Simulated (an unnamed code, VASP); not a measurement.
## Cross-check of InAs between VASP and the unnamed code

Aim: how closely do two programs agree when they are given the same cell, functional and k mesh? The cell is taken from a series of runs on this material, whose earlier steps may have relaxed, scaled, displaced or heated it; both programs get it as it stands.

Calculated with the unnamed code; plane waves, with VASP 6.6.1 beside it; r2SCAN.

## 1. Set-up

The structure is cubic, space group F-43m (No. 216). Conventional cell: a = 6.109 Å, b = 6.109 Å, c = 6.109 Å, α = 90.00°, β = 90.00°, γ = 90.00°. In has 4 As at 2.65 Å nearest. Nearest to As lie 4 In at 2.65 Å. Farther neighbours are not listed.

## 2. The unnamed code: zone-centre phonons, r2SCAN

The unnamed code runs on its PAW soft_1 files.

Second derivatives magnify differences that forces hide, and they need a tight electronic threshold.

Input file input.yaml:

```yaml
crystal:
  lattice:
    - [0.0, 3.0542917475, 3.0542917475]
    - [3.0542917475, 0.0, 3.0542917475]
    - [3.0542917475, 3.0542917475, 0.0]
  atoms:
    - { symbol: In, position: [0.0, 0.0, 0.0] }
    - { symbol: As, position: [0.25, 0.25, 0.25] }
kpoints:
  mp_grid: { grid: [12, 12, 12] }
hamiltonian:
  xc: r2scan
  pseudopotentials: { kind: paw, paw: { folder: soft_1 } }
scf:
  occupations: { method: methfessel_paxton, width: 0.2 }
output:
  eigenvalues: true
phonons:
  method: dfpt
```

Launch:

```console
dft run input.yaml --threads 4 --pin off --max-ram 16384MiB --backend cpu --events-out ev --progress --plain --runs-dir out
```

Numbers of over 12 decimals in the logs are rounded to 6 here.

Log:

```text
Engine: dft, aarch64-unknown-linux-gnu
Pseudopotentials: kind: paw
Pseudopotential: In, paw, valence charge 13, recommended cutoff 500 eV (meta_gga), soft_1/In.paw
Pseudopotential: As, paw, valence charge 15, recommended cutoff 500 eV (meta_gga), soft_1/As.paw
Functional definition: r2SCAN
  parameter k0 = 0.174
  parameter k1 = 0.065
  parameter a1 = 4.9479
  exchange = r2scan_x(k0 = k0, k1 = k1, a1 = a1)
  correlation = r2scan_c
Crystal: 2 atoms, lattice volume = 56.985 Å³
Basis set: ecut = 500 eV, 1459 PW (Γ), exchange–correlation on 160×160×160 points (125 copies of the dense FFT grid, shifted against one another)
Bands: 18, of which v1, the nominal top of the filled ones, is band 14 counted from 1 (13 counted from 0)
Symmetry: 24 space group operations
k-points: 280 of 1728 (irreducible under 4 space group operations, time reversal used)
Non-local potential: In, projectors of the file, l = 0: 2, l = 1: 2, l = 2: 2, l = 3: 1
Non-local potential: As, projectors of the file, l = 0: 2, l = 1: 2, l = 2: 3, l = 3: 1
PAW form: soft (Blöchl's): semilocal exchange-correlation on the pseudo side does not see the compensation charge
PAW frozen core: In, regenerated for the run's functional (the file was generated under x = pbe(κ = 0.804, μ = 0.219515), c = pbe(β = 0.066725))
PAW frozen core: As, regenerated for the run's functional (the file was generated under x = pbe(κ = 0.804, μ = 0.219515), c = pbe(β = 0.066725))
PAW one-centre angular grid: In, 590 points (default); XC on 160 Gauss nodes
PAW one-centre angular grid: As, 590 points (default); XC on 160 Gauss nodes
Initial density: superposition of atomic densities (chi_scale 0.1, normalization cell, long waves kept (reshape's long-wave potential 0.00 eV rms))
Initial wavefunctions: pseudopotential atomic-orbital guess
Functional: x = r2scan, c = r2scan; τ floored in thin density (d = 2e-4 eV/Å³)
iter 1 solved again at ethr=1.65e-3 eV; its pass at ethr=3.10e-3 eV (dr2=4.61e-1 eV) is discarded
SCF iter   1: F=—  HF=-10477.238258 eV  |F-HF|=—  |Δ(HF+E_count)|=         —  Δρ=3.18e-2  dr2=4.62e-1  dr2_τ=1.07e-2  ethr=1.65e-3  ⟨swp⟩=1.0  Hψ=32905  notcnv=0
preconditioner: auto → none  [insulator: Δε(μ)=0.962 eV  Ē_g=15.444 eV  σ=0.200 eV  W_gap=0.67  n_scr=14 (ndim 8)  ℏωp=20.9 eV  f_vac=0.013  D(μ)=0.06/eV (n_scr^D=0)  ε∞_Penn≈2.8]
SCF iter   2: F=—  HF=-10477.242869 eV  |F-HF|=—  |Δ(HF+E_count)|=   4.61e-3  S|Δr|=    0.00e0  Δρ=1.49e-2  dr2=8.48e-2  dr2_τ=1.06e-3  ethr=1.65e-3  ⟨swp⟩=2.1  Hψ=6714  notcnv=0
SCF iter   3: F=—  HF=-10477.251901 eV  |F-HF|=—  |Δ(HF+E_count)|=   9.03e-3  S|Δr|=    0.00e0  Δρ=2.51e-3  dr2=6.11e-3  dr2_τ=1.54e-4  ethr=3.03e-4  ⟨swp⟩=2.0  Hψ=10149  notcnv=0
SCF iter   4: F=—  HF=-10477.249292 eV  |F-HF|=—  |Δ(HF+E_count)|=   2.61e-3  S|Δr|=    0.00e0  Δρ=7.49e-4  dr2=2.06e-4  dr2_τ=6.13e-6  ethr=2.18e-5  ⟨swp⟩=2.0  Hψ=8961  notcnv=0
SCF iter   5: F=—  HF=-10477.249305 eV  |F-HF|=—  |Δ(HF+E_count)|=   1.32e-5  S|Δr|=    0.00e0  Δρ=2.38e-4  dr2=1.04e-5  dr2_τ=4.01e-7  ethr=7.35e-7  ⟨swp⟩=2.0  Hψ=7557  notcnv=0
SCF iter   6: F=—  HF=-10477.249311 eV  |F-HF|=—  |Δ(HF+E_count)|=   5.59e-6  S|Δr|=    0.00e0  Δρ=5.87e-5  dr2=9.28e-7  dr2_τ=2.63e-8  ethr=3.71e-8  ⟨swp⟩=2.1  Hψ=7690  notcnv=0
SCF iter   7: F=—  HF=-10477.249312 eV  |F-HF|=—  |Δ(HF+E_count)|=   9.75e-7  S|Δr|=    0.00e0  Δρ=3.73e-6  dr2=9.66e-9  dr2_τ=1.06e-10  ethr=3.31e-9  ⟨swp⟩=2.0  Hψ=7561  notcnv=0
SCF iter   8: F=—  HF=-10477.249312 eV  |F-HF|=—  |Δ(HF+E_count)|=   4.81e-9  S|Δr|=    0.00e0  Δρ=1.46e-6  dr2=1.11e-9  dr2_τ=3.00e-11  ethr=3.45e-11  ⟨swp⟩=2.0  Hψ=8961  notcnv=0
SCF iter   9: F=—  HF=-10477.249312 eV  |F-HF|=—  |Δ(HF+E_count)|=   1.23e-9  S|Δr|=    0.00e0  Δρ=4.63e-7  dr2=1.05e-10  dr2_τ=9.31e-13  ethr=3.96e-12  ⟨swp⟩=2.2  Hψ=7682  notcnv=0
SCF iter  10: F=-10477.249312 eV  HF=-10477.249312 eV  |F-HF|=0.00e0  |Δ(HF+E_count)|=  1.49e-10  S|Δr|=    0.00e0  Δρ=1.75e-8  dr2=1.12e-13  dr2_τ=1.87e-14  ethr=1.00e-12  ⟨swp⟩=6.0  Hψ=22648  notcnv=0
the search or the solves at the SCF's close seem to have found levels that the self-consistency loop had missed (the run counts 2). By its estimate they hold under 1e-12 electrons; where the run keeps them, the occupations were computed again with them
SCF 1 converged in 10 iterations: F = -10477.249312 eV  dr2 = 1.12e-13
  greatest PAW one-centre occupation: 0.999 electrons in one spin orbital (limit 2), on the As atom at site 1 (counted from 0), in its partial waves of l = 2
DFPT response loops at Γ: preconditioner auto → Kerker (q_TF=auto, 2.424 Å⁻¹) (partly filled bands, converged f_vac=0.105); β = 1.00, the filter's whole step (`scf.mixing.beta` (0.50) is not read by the response loops under this deck's `scf.mixing.preconditioner`; to damp them name `kerker` or `kerker_dos`, under which they read `scf.mixing.beta`, and type it under 1.00, their step now; both keys bind the ground state too); Broyden in place of MSR1
SCF converged after 10 iterations
Stability not checked: this state was not tested for a lower state beside it, because cold or Methfessel-Paxton smearing, or corrected tetrahedra, fill the levels in a way that the test cannot read (fill_not_monotonic; see scf.lower_state_search)
Free energy (F): -10477.249312 eV
Harris-Foulkes:  -10477.249312 eV  (|F-HF|=0.00e0)
Internal energy: -10477.249775 eV  (E = F + TS)
E sigma→0 (E₀):  -10477.249427 eV
Entropy (-TS):   0.000464 eV (0.232 meV/atom)
Fermi energy:    7.102584 eV
Step filling:    the computed levels leave a gap of 0.0812 eV = 0.4 smearing widths at the electron count; against every level under it full and every level over it empty, smearing changes F+E_penalty+E_count by +0.219 meV and its σ→0 estimate by +0.103 meV
--- Per-component energies (eV) ---
  E_band       = -344.897967
  E_kinetic    = 315.787954
  E_local      = -3520.398454  (includes V_loc(G=0)·N_el)
  E_nonlocal   = -65.675650
  E_hartree    = 1749.537847
  E_xc         = -197.332117
  E_vxc        = -172.469597  (∫ρ·V_xc dr)
  E_paw        = -6260.913900  (= ΣΔE_a)
  E_vpaw       = -411.854574  (= ΣTr[D̂ρ^β])
  E_aug_tail   = -0.000046  (compensation charges beyond the density's cutoff)
  E_vtau       = 10.636723  (kinetic-family band-sum trace: ∫τ·v_τ [+ j·A + Jᵃ·Aᵃ] dr)
  E_ewald      = -2497.763565
  E_core_change = -0.491845  (= ΣΔE_core)
  E_smearing   = 0.000464  (= −TS)
  E_closure    = 0.000000  (closes the sum)
  Σ components = -10477.249312   (vs F -10477.249312, Δ=0.00e0)
--- Band table (eV; the first three rows and the last of 280) ---
  k-point 0: bands = [... 10 lower, -5.0509, 7.0451, 7.0451, 7.0451, 7.1264, 11.3109, 11.3109, 11.3109]
  k-point 1: bands = [... 10 lower, -4.9786, 5.8799, 6.9575, 6.9575, 8.0545, 11.3342, 11.4444, 11.4444]
  k-point 2: bands = [... 10 lower, -4.7700, 4.6123, 6.7422, 6.7422, 8.5431, 11.6924, 11.7517, 11.7517]
  k-point 279: bands = [... 10 lower, -3.0274, 1.3937, 4.1421, 4.2463, 11.5095, 11.6276, 12.4598, 13.5408]
--- Phonons (Γ-DFPT): 2 representative perturbations + reference, on 280 of 1728 k-points (Σ response iterations 15) ---
  k mesh reduced under 4 symmetry operations, with k and −k counted as one. Each operation leaves every solved perturbation unchanged. A smaller set is not considered because the functional reads the kinetic-energy density
  ASR residual: 5.683e-5 → 0.000e0 eV/Å²; symmetrization residual: 6.626e-6 eV/Å²
  ASR residual per site (eV/Å²): 5.68e-5 2.24e-5
  Γ frequencies (cm⁻¹): 0.00 0.00 0.00 208.79 208.79 208.79
  non-analytic LO–TO correction: not included (Born effective charges unavailable; polar crystals: no LO–TO splitting at Γ)
```

Elapsed: 1.8 min, on 4 threads of Arm Neoverse V1, shared host; peak memory 2 GiB.

Reading the cycles: dr2 is the Hartree energy of the density residual (eV), the measure of convergence; HF is the Harris–Foulkes estimate of the energy, which meets the free energy F at convergence.

(Part 1 of 2 ends here.)

[Lines on the potential files, build, host, timing and source positions are cut from VASP's logs without a mark.]

[Logs are printed without paths, hosts, clocks, repeated set-up lines and the standing remarks that a program may print on its own settings, such as how far it seeks lower states.]

[Hosts, paths, dates, database ids (printed as entryN), source tags and the programs' standing remarks are cut or masked in the printed files.]

[VASP runs that did not converge can be left out without a line of their own.]
